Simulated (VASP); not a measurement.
# PbTe: molecular dynamics at constant volume and variable shape

PbTe, Fm-3m (no. 225), 8 atoms in the cell. PBEsol, molecular dynamics; PAW potentials Pb_d, Te (PBE set).

Ensemble: NpT; Target temperature (K): 600; Held by ICONST: volume.

## Input

INCAR:
```
SYSTEM = TePb
  GGA = PS
  PREC = Normal
  ENCUT = 320
  EDIFF = 1E-5
  NELMIN = 4
  NELM = 60
  ALGO = Normal
  LREAL = Auto
  LASPH = .True.
  ISMEAR = 0
  SIGMA = 0.05
  ISYM = 0
  LWAVE = .False.
  LCHARG = .False.
  IBRION = 0
  NSW = 100
  POTIM = 4.0
  TEBEG = 600
  TEEND = 600
  ISIF = 3
  MDALGO = 3
  LANGEVIN_GAMMA = 10 10
  LANGEVIN_GAMMA_L = 10
  PMASS = 20
  RANDOM_SEED = 779111 0 0
  KPAR = 4
  NCORE = 2
```

KPOINTS:
```
k-points
0
Monkhorst-Pack
  2 2 2
```

ICONST:
```
LV 0
```

POSCAR:
```
TePb
1.0
    6.4620000000      0.0000000000      0.0000000000
    0.0000000000      6.4620000000      0.0000000000
    0.0000000000      0.0000000000      6.4620000000
Pb Te
4 4
Direct
    0.0000000000      0.0000000000      0.0000000000
    0.0000000000      0.5000000000      0.5000000000
    0.5000000000      0.0000000000      0.5000000000
    0.5000000000      0.5000000000      0.0000000000
    0.5000000000      0.0000000000      0.0000000000
    0.5000000000      0.5000000000      0.5000000000
    0.0000000000      0.0000000000      0.5000000000
    0.0000000000      0.5000000000      0.0000000000
```

Commands:
```
cat potpaw_PBE.64/Pb_d/POTCAR potpaw_PBE.64/Te/POTCAR > POTCAR
mpirun -np 8 vasp_std > vasp.out
```

## Result

- Mean volume (Å³/atom): 33.730
- Mean temperature of atoms and cell together (K): 422
- Rise of the mean potential energy above the start (meV/atom): 45.4
- Electronic steps per ionic step after the first: 6.0

Course of the run:

| Time (fs) | Temperature (K) | Potential energy less the first (meV/atom) | Volume (Å³/atom) |
|---|---|---|---|
| 4 | 547 | 0.0 | 33.730 |
| 36 | 436 | 29.5 | 33.730 |
| 64 | 461 | 66.8 | 33.730 |
| 96 | 533 | 90.3 | 33.730 |
| 124 | 478 | 69.7 | 33.730 |
| 156 | 512 | 51.7 | 33.730 |
| 188 | 613 | 46.4 | 33.730 |
| 216 | 487 | 50.2 | 33.730 |
| 248 | 315 | 50.9 | 33.730 |
| 280 | 453 | 41.1 | 33.730 |
| 308 | 489 | 31.3 | 33.730 |
| 340 | 335 | 50.7 | 33.730 |
| 368 | 299 | 45.5 | 33.730 |
| 400 | 417 | 46.8 | 33.730 |

REPORT:
```
MDALGO =   3
        LANGEVIN_GAMMA =    10.000   10.000
      LANGEVIN_GAMMA_L =    10.000
               SCALING =       0
                 CNEXP =     9.000   14.000
                 PMASS =    20.00000
   LATTICE_CONSTRAINTS =   T T T (X,Y,Z) = 9 degree(s) of freedom
           EQUI_REGIME =      0
          SHAKEMAXITER =      1000
              SHAKETOL =   0.100000E-04
          SHAKETOLSOFT =   0.100000E-04
              SHAKESCA =    2.00000000
           RANDOM_SEED =            779111                0                0

   original number of atomic DOF:         24
   number of independent constraints:      1
   number of active DOF:                  23

========================================
         MD step No.       1
========================================

  Atomic velocities initialized by STEP_tb

  Lattice velocities initialized by STEP_tb

  RATTLE_vel converged in    3 steps

  >Const_vel
   cv> LV  0.166533E-15

  RATTLE_vel converged in    3 steps

  >Const_vel
   cv> LV  0.111022E-15

  RATTLE_vel converged in    3 steps

  >Const_vel
   cv> LV -0.166533E-15

  RATTLE_pos converged in   17 steps

  >Const_coord
   cc> LV 269.83660 269.83660 -0.318074E-05

[... left out ...]

[... steps left out ...]

========================================
         MD step No.     100
========================================

  RATTLE_vel converged in    3 steps

  >Const_vel
   cv> LV  0.111022E-15

  RATTLE_vel converged in    3 steps

  >Const_vel
   cv> LV -0.222045E-15

  RATTLE_vel converged in    3 steps

  >Const_vel
   cv> LV  0.000000E+00

  RATTLE_pos converged in   18 steps

  >Const_coord
   cc> LV 269.83660 269.83660 -0.267992E-05

   p_b>      0.000    -19.115      2.068    -17.047

   t_b>    600.000    502.213    188.414    416.632

  >Energies
                    E_tot             E_pot             E_kin               EPS                ES
   e_b>   -0.34347320E+02   -0.34939715E+02    0.59239530E+00    0.00000000E+00    0.00000000E+00

           RANDOM_SEED =            779111             6666                0
```

OSZICAR:
```
N       E                     dE             d eps       ncg     rms          rms(c)
DAV:   1     0.706706191930E+03    0.70671E+03   -0.26860E+04   384   0.115E+03
DAV:   2     0.385826065068E+02   -0.66812E+03   -0.64750E+03   416   0.376E+02
DAV:   3    -0.326742636104E+02   -0.71257E+02   -0.70492E+02   472   0.150E+02
DAV:   4    -0.354595533406E+02   -0.27853E+01   -0.27794E+01   464   0.356E+01
DAV:   5    -0.356001428005E+02   -0.14059E+00   -0.14057E+00   504   0.636E+00    0.858E+00
DAV:   6    -0.353214984876E+02    0.27864E+00   -0.56744E-01   536   0.420E+00    0.555E+00
DAV:   7    -0.353199364154E+02    0.15621E-02   -0.27900E-01   552   0.217E+00    0.104E+00
DAV:   8    -0.353134793434E+02    0.64571E-02   -0.55722E-02   512   0.148E+00    0.458E-01
DAV:   9    -0.353144888472E+02   -0.10095E-02   -0.60840E-03   544   0.553E-01    0.203E-01
DAV:  10    -0.353138459313E+02    0.64292E-03   -0.13304E-03   536   0.301E-01    0.534E-02
DAV:  11    -0.353138830929E+02   -0.37162E-04   -0.54321E-04   432   0.983E-02    0.479E-02
DAV:  12    -0.353138703474E+02    0.12746E-04   -0.10246E-04   376   0.608E-02    0.140E-02
[... left out ...]
[... last step whole ...]
       N       E                     dE             d eps       ncg     rms          rms(c)
DAV:   1    -0.349659004653E+02   -0.43352E-01   -0.56716E-01   432   0.397E+00    0.803E-01
DAV:   2    -0.349509575636E+02    0.14943E-01   -0.60770E-02   472   0.207E+00    0.474E-01
DAV:   3    -0.349399921458E+02    0.10965E-01   -0.15021E-02   544   0.813E-01    0.132E-01
DAV:   4    -0.349396841937E+02    0.30795E-03   -0.41858E-03   512   0.476E-01    0.429E-02
DAV:   5    -0.349397150933E+02   -0.30900E-04   -0.35347E-04   448   0.179E-01    0.333E-02
DAV:   6    -0.349397148006E+02    0.29276E-06   -0.95225E-06   280   0.342E-02
    100 T=   417. E= -.34347320E+02 F= -.34939715E+02 E0= -.34939715E+02  EK= 0.59240E+00 SP= 0.00E+00 SK= 0.00E+00
```

Limits: 400 fs of 8 atoms are too short for converged averages.

VASP 6.6.1 took 107 s on 8 cores (AMD EPYC 9R45 (Zen 5)), a shared host.
